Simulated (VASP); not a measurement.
# MgAl2C2 (P-3m1) in VASP: a series of runs, part 2 of 2

VASP 6.6.1. The steps go on from the part before.

## (4) Single point, PBEsol

Input file INCAR:

```
ALGO     = Normal         # electronic algorithm
EDIFF    = 1E-7           # SCF threshold, eV
ENCUT    = 520            # plane-wave cutoff, eV
GGA      = PS             # functional
ISIF     = 2              # what is computed and relaxed
ISMEAR   = 1              # smearing method
LASPH    = True           # aspherical terms in the spheres
LCHARG   = True           # write CHGCAR
LELF     = True           # ELF
LREAL    = False          # projectors in reciprocal space
LVHAR    = True         
LWAVE    = False          # write WAVECAR
NBANDS   = 16             # bands
NELM     = 60             # most SCF steps
PREC     = Accurate       # precision mode
SIGMA    = 0.0139         # smearing width, eV
```

Input file KPOINTS:

```
k-points
0
Gamma
  6 6 3
```

Input file POSCAR:

```
MgAl2C2
1.0
    3.3755144698      0.0000002859      0.0000000000
   -1.6877574825      2.9232811388      0.0000000000
    0.0000000000      0.0000000000      5.7731830555
Al C Mg
2 2 1
Direct
    0.3333333333      0.6666666667      0.3500600790
    0.6666666667      0.3333333333      0.6499399210
    0.3333333333      0.6666666667      0.7305316999
    0.6666666667      0.3333333333      0.2694683001
    0.0000000000      0.0000000000      0.0000000000
```

Potentials or basis: VASP PAW PBE potentials, release 64 (Al, C, Mg).

The run is started by

```sh
$ cat potpaw_PBE.64/Al/POTCAR potpaw_PBE.64/C/POTCAR potpaw_PBE.64/Mg/POTCAR > POTCAR
$ mpirun -np 1 vasp_std > vasp.out
```

OUTCAR:

```text
EDIFF = 1E-7
   ENCUT = 520
   GGA = PS
   ISIF = 2
   ISMEAR = 1
   LASPH = True
   LREAL = False
   NELM = 60
   PREC = Accurate

 ion  position               nearest neighbor table
   1  0.333  0.667  0.350-   4 2.00   4 2.00   4 2.00   3 2.20   2 2.61   2 2.61   2 2.61   5 2.81
                             5 2.81   5 2.81
   2  0.667  0.333  0.650-   3 2.00   3 2.00   3 2.00   4 2.20   1 2.61   1 2.61   1 2.61   5 2.81
                             5 2.81   5 2.81
   3  0.333  0.667  0.731-   2 2.00   2 2.00   2 2.00   1 2.20   5 2.49   5 2.49   5 2.49
   4  0.667  0.333  0.269-   1 2.00   1 2.00   1 2.00   2 2.20   5 2.49   5 2.49   5 2.49
   5  0.000  0.000  0.000-   3 2.49   4 2.49   4 2.49   3 2.49   4 2.49   3 2.49   1 2.81   2 2.81
                             1 2.81   2 2.81   2 2.81   1 2.81

  LATTYP: Found a hexagonal cell.
 ALAT       =     3.3755144698
 C/A-ratio  =     1.7103120449

  Lattice vectors:

 A1 = (   3.3755144698,   0.0000002859,   0.0000000000)
 A2 = (  -1.6877574825,   2.9232811388,   0.0000000000)
 A3 = (   0.0000000000,   0.0000000000,   5.7731830555)

Analysis of symmetry for initial positions (statically):
=====================================================================
 Subroutine PRICEL returns:
 Original cell was already a primitive cell.

 Routine SETGRP: Setting up the symmetry group for a
 hexagonal supercell.

 Subroutine GETGRP returns: Found 12 space group operations
 (whereof 12 operations were pure point group operations)
 out of a pool of 24 trial point group operations.

The static configuration has the point symmetry D_3d.

Analysis of symmetry for dynamics (positions and initial velocities):
=====================================================================
 Subroutine PRICEL returns:
 Original cell was already a primitive cell.

 Routine SETGRP: Setting up the symmetry group for a
 hexagonal supercell.

 Subroutine GETGRP returns: Found 12 space group operations
 (whereof 12 operations were pure point group operations)
 out of a pool of 24 trial point group operations.
[... 124 lines left out ...]
   GGA     = PS    functional components
   LHFCALC =     F    Hartree Fock is set to
   AEXX    =    0.0000 exact exchange contribution
   IVDW    =     0    specifies the selected vdW correction
   LEPSILON=     F    determine dielectric tensor
   LRPA    =     F    only Hartree local field effects (RPA)
 non-spin polarized calculation
 Methfessel and Paxton  Order N= 1 SIGMA  =   0.01
  energy-cutoff  :      520.00
  volume of cell :       56.97
 maximum number of plane-waves:      1557
 NGX is ok and might be reduce to    28
   NGX = 13   NGY = 13   NGZ = 21

 number of electron      16.0000000 magnetization

 Free energy of the ion-electron system (eV)
  ---------------------------------------------------
  ext. energy  EPLUGINS =         0.00000000
  ---------------------------------------------------
  free energy    TOTEN  =       -29.59908266 eV

  energy without entropy =      -29.59912744  energy(sigma->0) =      -29.59909759

 E-fermi :   6.7132     XC(G=0): -10.8807

 val. band max:        6.7014621070   @ k =   0.1667  -0.0000   0.0000
 cond. band min:       8.4229701674   @ k =   0.5000   0.0000   0.3333
 fundamental gap:      1.7215080604
 Fermi energy:         6.7131642698

 k-point     1 :       0.0000    0.0000    0.0000
  band No.  band energies     occupation
      1      -6.5846      2.00000
      2      -3.9984      2.00000
      3       0.2002      2.00000
      4       5.6235      2.00000
      5       5.6235      2.00000
      6       6.4982      2.00000
[... 300 lines left out ...]
      3       1.3170      2.00000
      4       1.3316      2.00000
      5       1.3316      2.00000
      6       2.7937      2.00000
[... 8 lines left out ...]
     15      15.6473      0.00000
     16      16.7029      0.00000

------------------------ aborting loop because EDIFF is reached ----------------------------------------

  FORCE on cell =-STRESS in cart. coord.  units (eV):
  Direction    XX          YY          ZZ          XY          YZ          ZX
  --------------------------------------------------------------------------------------
  -------------------------------------------------------------------------------------
  Total        0.0134583      0.0134583     -0.0346638     -0.0000000      0.0000000     -0.0000000
  in kB        0.3785089      0.3785089     -0.9749023     -0.0000000      0.0000000     -0.0000000
  external PRESSURE =      -0.0726282 kB  Pullay stress =       0.0000000 kB

 VOLUME and BASIS-vectors are now :
 -----------------------------------------------------------------------------
  energy-cutoff  :      520.00
  volume of cell :       56.97
      direct lattice vectors                 reciprocal lattice vectors
     3.375514470  0.000000286  0.000000000     0.296251123  0.171040699  0.000000000
    -1.687757482  2.923281139  0.000000000    -0.000000029  0.342081348  0.000000000
     0.000000000  0.000000000  5.773183055     0.000000000  0.000000000  0.173214670

 POSITION                                       TOTAL-FORCE (eV/Angst)
 -----------------------------------------------------------------------------------
     -0.00000      1.94885      2.02096         0.000000      0.000000     -0.000913
      1.68776      0.97443      3.75222         0.000000      0.000000      0.000913
     -0.00000      1.94885      4.21749        -0.000000     -0.000000      0.009101
      1.68776      0.97443      1.55569         0.000000      0.000000     -0.009101
      0.00000      0.00000      0.00000         0.000000      0.000000     -0.000000
 -----------------------------------------------------------------------------------
    total drift:                                0.000000     -0.000000      0.000000

  FREE ENERGIE OF THE ION-ELECTRON SYSTEM (eV)
  ---------------------------------------------------
  free  energy   TOTEN  =       -29.5990826644 eV

  energy  without entropy=      -29.5991274372  energy(sigma->0) =      -29.59909759
```

OSZICAR:

```text
N       E                     dE             d eps       ncg     rms          rms(c)
DAV:   1     0.260621309825E+02    0.26062E+02   -0.66675E+03   560   0.850E+02
DAV:   2    -0.304569587329E+02   -0.56519E+02   -0.50052E+02   800   0.142E+02
DAV:   3    -0.336812329157E+02   -0.32243E+01   -0.32014E+01   680   0.331E+01
DAV:   4    -0.337128150471E+02   -0.31582E-01   -0.31575E-01   672   0.392E+00
DAV:   5    -0.337132320572E+02   -0.41701E-03   -0.41701E-03   656   0.463E-01    0.981E+00
DAV:   6    -0.296946588473E+02    0.40186E+01   -0.80537E+00   704   0.163E+01    0.311E+00
DAV:   7    -0.296451317357E+02    0.49527E-01   -0.10827E+00   752   0.562E+00    0.212E+00
DAV:   8    -0.296062227035E+02    0.38909E-01   -0.10194E-01   664   0.205E+00    0.485E-01
DAV:   9    -0.295991396567E+02    0.70830E-02   -0.23607E-02   688   0.884E-01    0.140E-01
DAV:  10    -0.295990886354E+02    0.51021E-04   -0.13741E-03   632   0.240E-01    0.566E-02
DAV:  11    -0.295990975744E+02   -0.89390E-05   -0.12091E-04   720   0.735E-02    0.376E-02
DAV:  12    -0.295990824766E+02    0.15098E-04   -0.47290E-05   720   0.391E-02    0.330E-03
DAV:  13    -0.295990826380E+02   -0.16140E-06   -0.23390E-06   616   0.972E-03    0.240E-03
DAV:  14    -0.295990826644E+02   -0.26398E-07   -0.29541E-08   480   0.129E-03
   1 F= -.29599083E+02 E0= -.29599098E+02  d E =0.447727E-04
```

stdout:

```text
POSCAR found type information on POSCAR AlC Mg
 POSCAR found :  3 types and       5 ions
 scaLAPACK will be used
 -----------------------------------------------------------------------------
|                                                                             |
|                                                                             |
|     You enforced a specific xc type in the INCAR file but a different       |
|     I HOPE YOU KNOW WHAT YOU ARE DOING!                                     |
|                                                                             |
 -----------------------------------------------------------------------------

 LDA part: xc-table for (Slater+PW92), standard interpolation
 POSCAR, INCAR and KPOINTS ok, starting setup
 FFT: planning ... GRIDC
 FFT: planning ... GRID_SOFT
 FFT: planning ... GRID
 WAVECAR not read
 entering main loop
```

Run time: 28 s. Hardware: 1 thread of Intel Xeon Platinum 8259CL at 2.50GHz (Skylake/Cascade Lake), shared host; peak memory 0.18 GiB.

Results:

| Property | Result |
| --- | --- |
| Free energy | -29.5991 eV |
| Pressure | 0.0 GPa |
| Largest force | 0.009 eV/Å |
| Band gap on the k mesh | 1.72 eV, indirect (least direct gap 2.98 eV) |

Forces on the atoms (eV/Å):
```
Al   0.000  0.000 -0.001
Al   0.000  0.000  0.001
C    0.000  0.000  0.009
C    0.000  0.000 -0.009
Mg   0.000  0.000  0.000
```

Stress tensor (GPa, compression positive):
```
 0.04  0.00  0.00
 0.00  0.04  0.00
 0.00  0.00 -0.10
```

Caveat: the PAW data sets were made with another functional, which shifts forces and pressure a little; an odd mesh through Γ misses points on the zone boundary, where band edges often lie.

## (5) Relaxation of cell and atoms, PBEsol

This run uses another cell than the first one, of 11.82 Å³/atom, 1.037 times its volume.

Input file INCAR:

```
SYSTEM = MgAl2C2
ALGO     = Normal         ! electronic algorithm
EDIFF    = 1E-6           ! SCF threshold, eV
EDIFFG   = -0.01          ! ionic threshold
ENCUT    = 600            ! plane-wave cutoff, eV
GGA      = PS             ! functional
IBRION   = 2              ! ionic algorithm
ISIF     = 3              ! what is computed and relaxed
ISMEAR   = 1              ! smearing method
LASPH    = .TRUE.         ! aspherical terms in the spheres
LCHARG   = .FALSE.        ! write CHGCAR
LREAL    = .FALSE.        ! projectors in reciprocal space
LWAVE    = .FALSE.        ! write WAVECAR
NELM     = 80             ! most SCF steps
NSW      = 60             ! ionic steps
PREC     = Accurate       ! precision mode
SIGMA    = 0.0139         ! smearing width, eV
```

Input file KPOINTS:

```
k-points
0
G
  6 6 3
  0 0 0
```

Input file POSCAR:

```
MgAl2C2
1.0
    3.4087930000      0.0000000000      0.0000000000
   -1.7043970000      2.9521040000      0.0000000000
    0.0000000000      0.0000000000      5.8717650000
Al C Mg
2 2 1
Direct
    0.3333300000      0.6666700000      0.3773000000
    0.6666700000      0.3333300000      0.6227000000
    0.3333300000      0.6666700000      0.7346000000
    0.6666700000      0.3333300000      0.2654000000
    0.0000000000      0.0000000000      0.0000000000
```

The run is started by

```sh
$ cat potpaw_PBE.64/Al/POTCAR potpaw_PBE.64/C/POTCAR potpaw_PBE.64/Mg/POTCAR > POTCAR
$ mpirun -np 1 vasp_std > vasp.out
```

It took 1.7 min on 1 thread of Intel Xeon Platinum 8259CL at 2.50GHz (Skylake/Cascade Lake), shared host; peak memory 0.21 GiB.

Results (log left out):

- Free energy: -29.6020 eV
- Relaxed volume: 11.39 Å³/atom
- Relaxed cell: a = 3.375 Å, b = 3.375 Å, c = 5.770 Å, α = 90.00°, β = 90.00°, γ = 120.00°
- Space group after relaxing (to 0.05 Å): P-3m1 (No. 164)
- Energy gained by relaxing: 100.9 meV/atom
- Ionic steps: 9
- Pressure after relaxing: -0.1 GPa
- Largest force after relaxing: 0.008 eV/Å
- Band gap on the k mesh: 1.72 eV, indirect (least direct gap 2.98 eV)

Forces in eV/Å, atoms in the order of the input:
```
Al   0.000  0.000 -0.003
Al   0.000  0.000  0.003
C    0.000  0.000 -0.008
C    0.000  0.000  0.008
Mg   0.000  0.000  0.000
```

Stress tensor (GPa, compression positive):
```
-0.02  0.00  0.00
 0.00 -0.02  0.00
 0.00  0.00 -0.10
```

The path:
| step | energy change (eV) | largest force (eV/Å) | pressure (GPa) | volume (Å³) |
| --- | --- | --- | --- | --- |
| 1 | 0.0000 | 2.8776 | -3.53 | 59.09 |
| 2 | -0.4927 | 0.2872 | 0.80 | 56.89 |
| 3 | -0.4937 | 0.3226 | 1.11 | 56.78 |
| 4 | -0.5022 | 0.0923 | -0.95 | 57.39 |
| 5 | -0.5022 | 0.0966 | -0.91 | 57.38 |
| 6 | -0.5045 | 0.0332 | -0.05 | 56.99 |
| 7 | -0.5045 | 0.0259 | 0.05 | 56.94 |
| 8 | -0.5047 | 0.0012 | -0.03 | 56.93 |
| 9 | -0.5047 | 0.0080 | -0.05 | 56.93 |

Final structure:
```
CELL_PARAMETERS angstrom
3.37520 0.00000 0.00000
-1.68760 2.92302 0.00000
0.00001 0.00000 5.77036
ATOMIC_POSITIONS crystal
Al 0.33333 0.66667 0.35001
Al 0.66667 0.33333 0.64999
C 0.33333 0.66667 0.73080
C 0.66667 0.33333 0.26920
Mg 0.00000 0.00000 0.00000
```

Levels at points of the mesh, in eV from the valence-band top:
| k point | band 6 | band 7 | band 8 | band 9 | band 10 | band 11 |
| --- | --- | --- | --- | --- | --- | --- |
| (0.00, 0.00, 0.00) | -0.20 | -0.18 | -0.18 | 3.38 | 4.53 | 6.63 |
| (0.50, 0.00, 0.00) | -2.58 | -2.15 | -1.02 | 1.96 | 4.37 | 4.72 |
| (0.50, 0.50, 0.00) | -2.58 | -2.15 | -1.02 | 1.96 | 4.37 | 4.72 |

Caveat: the PAW data sets were made with another functional, which shifts forces and pressure a little; an odd mesh through Γ misses points on the zone boundary, where band edges often lie. Expect the measured gap to be larger: semilocal functionals such as PBEsol lack the derivative discontinuity.

## (6) Relaxation of cell and atoms, PBEsol

This run uses another cell than the first one, of 11.82 Å³/atom, 1.037 times its volume.

Input file INCAR:

```
  PREC = Accurate
  ENCUT = 600
  EDIFF = 1E-6
  ISMEAR = 1
  SIGMA = 0.0139
  LREAL = F
  LASPH = T
  NELM = 100
  ALGO = Normal
  ISIF = 3
  LWAVE = F
  LCHARG = F
  GGA = PS
  IBRION = 2
  NSW = 60
  EDIFFG = -0.01
```

Input file KPOINTS:

```
regular mesh
0
Gamma
  6 6 3
```

POSCAR is that of step 5.

Potentials or basis: VASP PAW PBE potentials, release 64 (Al, C, Mg).

The run is started by

```sh
$ cat potpaw_PBE.64/Al/POTCAR potpaw_PBE.64/C/POTCAR potpaw_PBE.64/Mg/POTCAR > POTCAR
$ mpirun -np 1 vasp_std > vasp.out
```

OUTCAR:

```text
PREC = Accurate
   ENCUT = 600
   EDIFF = 1E-6
   ISMEAR = 1
   LREAL = F
   LASPH = T
   NELM = 100
   ISIF = 3
   GGA = PS
   IBRION = 2
   NSW = 60
   EDIFFG = -0.01

 ion  position               nearest neighbor table
   1  0.333  0.667  0.377-   4 2.07   4 2.07   4 2.07   3 2.10   2 2.44   2 2.44   2 2.44   5 2.96
                             5 2.96   5 2.96
   2  0.667  0.333  0.623-   3 2.07   3 2.07   3 2.07   4 2.10   1 2.44   1 2.44   1 2.44   5 2.96
                             5 2.96   5 2.96
   3  0.333  0.667  0.735-   2 2.07   2 2.07   2 2.07   1 2.10   5 2.51   5 2.51   5 2.51
   4  0.667  0.333  0.265-   1 2.07   1 2.07   1 2.07   2 2.10   5 2.51   5 2.51   5 2.51
   5  0.000  0.000  0.000-   3 2.51   4 2.51   4 2.51   3 2.51   4 2.51   3 2.51   1 2.96   2 2.96
                             1 2.96   2 2.96   2 2.96   1 2.96

  LATTYP: Found a hexagonal cell.
 ALAT       =     3.4087930000
[... 527 lines left out ...]
      6       6.5092      2.00000
      7       6.5244      2.00000
      8       6.5244      2.00000
      9      10.0890      0.00000
     10      11.2414      0.00000
     11      13.3386      0.00000
     12      13.3387      0.00000
[... 331 lines left out ...]
 k-point    24 :       0.5000    0.5000    0.3333
  band No.  band energies     occupation
      1      -3.9222      2.00000
      2      -3.1918      2.00000
      3       0.1508      2.00000
      4       0.9096      2.00000
      5       4.1509      2.00000
      6       4.2852      2.00000
      7       5.3131      2.00000
      8       5.4123      2.00000
      9       8.4300      0.00000
     10      10.4083      0.00000
     11      11.1451      0.00000
     12      11.9757      0.00000

 [... further k-points ...]

------------------------ aborting loop because EDIFF is reached ----------------------------------------

  FORCE on cell =-STRESS in cart. coord.  units (eV):
  Direction    XX          YY          ZZ          XY          YZ          ZX
  --------------------------------------------------------------------------------------
  -------------------------------------------------------------------------------------
  Total       -0.0084292     -0.0084071     -0.0371695      0.0000192     -0.0000069      0.0000119
  in kB       -0.2372269     -0.2366041     -1.0460759      0.0005397     -0.0001940      0.0003359
  external PRESSURE =      -0.5066356 kB  Pullay stress =       0.0000000 kB
[... 20 lines left out ...]
  FREE ENERGIE OF THE ION-ELECTRON SYSTEM (eV)
  ---------------------------------------------------
  free  energy   TOTEN  =       -29.6020239262 eV

  energy  without entropy=      -29.6020686989  energy(sigma->0) =      -29.60203885

 reached required accuracy - stopping structural energy minimisation
```

OSZICAR:

```text
N       E                     dE             d eps       ncg     rms          rms(c)
DAV:   1     0.402924882363E+02    0.40292E+02   -0.75045E+03   832   0.127E+03
DAV:   2    -0.284397517887E+02   -0.68732E+02   -0.62644E+02  1240   0.181E+02
DAV:   3    -0.327689470162E+02   -0.43292E+01   -0.42999E+01  1040   0.464E+01
DAV:   4    -0.328408242080E+02   -0.71877E-01   -0.71819E-01  1016   0.695E+00
[... 58 lines left out ...]
       N       E                     dE             d eps       ncg     rms          rms(c)
DAV:   1    -0.296020313273E+02   -0.14495E-04   -0.14801E-03   820   0.335E-01    0.112E-02
DAV:   2    -0.296020258803E+02    0.54471E-05   -0.23974E-05  1016   0.372E-02    0.653E-03
DAV:   3    -0.296020240394E+02    0.18408E-05   -0.39450E-06   972   0.145E-02    0.227E-03
DAV:   4    -0.296020239262E+02    0.11323E-06   -0.59773E-07   488   0.592E-03
   9 F= -.29602024E+02 E0= -.29602039E+02  d E =-.197938E-03
```

Wall time 1.7 min (1 thread of Intel Xeon Platinum 8259CL at 2.50GHz (Skylake/Cascade Lake), shared host); peak memory 0.21 GiB.

What came out:

```
Free energy                            : -29.6020 eV
Relaxed volume                         : 11.39 Å³/atom
Relaxed cell                           : a = 3.375 Å, b = 3.375 Å, c = 5.770 Å, α = 90.00°, β = 90.00°, γ = 120.00°
Space group after relaxing (to 0.05 Å) : P-3m1 (No. 164)
Energy gained by relaxing              : 100.9 meV/atom
Ionic steps                            : 9
Pressure after relaxing                : -0.1 GPa
Largest force after relaxing           : 0.008 eV/Å
Band gap on the k mesh                 : 1.72 eV, indirect (least direct gap 2.98 eV)
```

Forces in eV/Å, atoms in the order of the input:
```
Al   0.000  0.000 -0.003
Al   0.000  0.000  0.003
C    0.000  0.000 -0.008
C    0.000  0.000  0.008
Mg   0.000  0.000  0.000
```

The path:
| step | energy change (eV) | largest force (eV/Å) | pressure (GPa) | volume (Å³) |
| --- | --- | --- | --- | --- |
| 1 | 0.0000 | 2.8776 | -3.53 | 59.09 |
| 2 | -0.4927 | 0.2872 | 0.80 | 56.89 |
| 3 | -0.4937 | 0.3226 | 1.11 | 56.78 |
| 4 | -0.5022 | 0.0923 | -0.95 | 57.39 |
| 5 | -0.5022 | 0.0966 | -0.91 | 57.38 |
| 6 | -0.5045 | 0.0332 | -0.05 | 56.99 |
| 7 | -0.5045 | 0.0259 | 0.05 | 56.94 |
| 8 | -0.5047 | 0.0012 | -0.03 | 56.93 |
| 9 | -0.5047 | 0.0080 | -0.05 | 56.93 |

Final structure:
```xyz
5
Lattice="3.3752 0.0000 0.0000 -1.6876 2.9230 0.0000 0.0000 0.0000 5.7704" Properties=species:S:1:pos:R:3 pbc="T T T"
Al    0.0000    1.9487    2.0197
Al    1.6876    0.9743    3.7507
C     0.0000    1.9487    4.2170
C     1.6876    0.9743    1.5534
Mg    0.0000    0.0000    0.0000
```

Caveat: the PAW data sets were made with another functional, which shifts forces and pressure a little; an odd mesh through Γ misses points on the zone boundary, where band edges often lie.
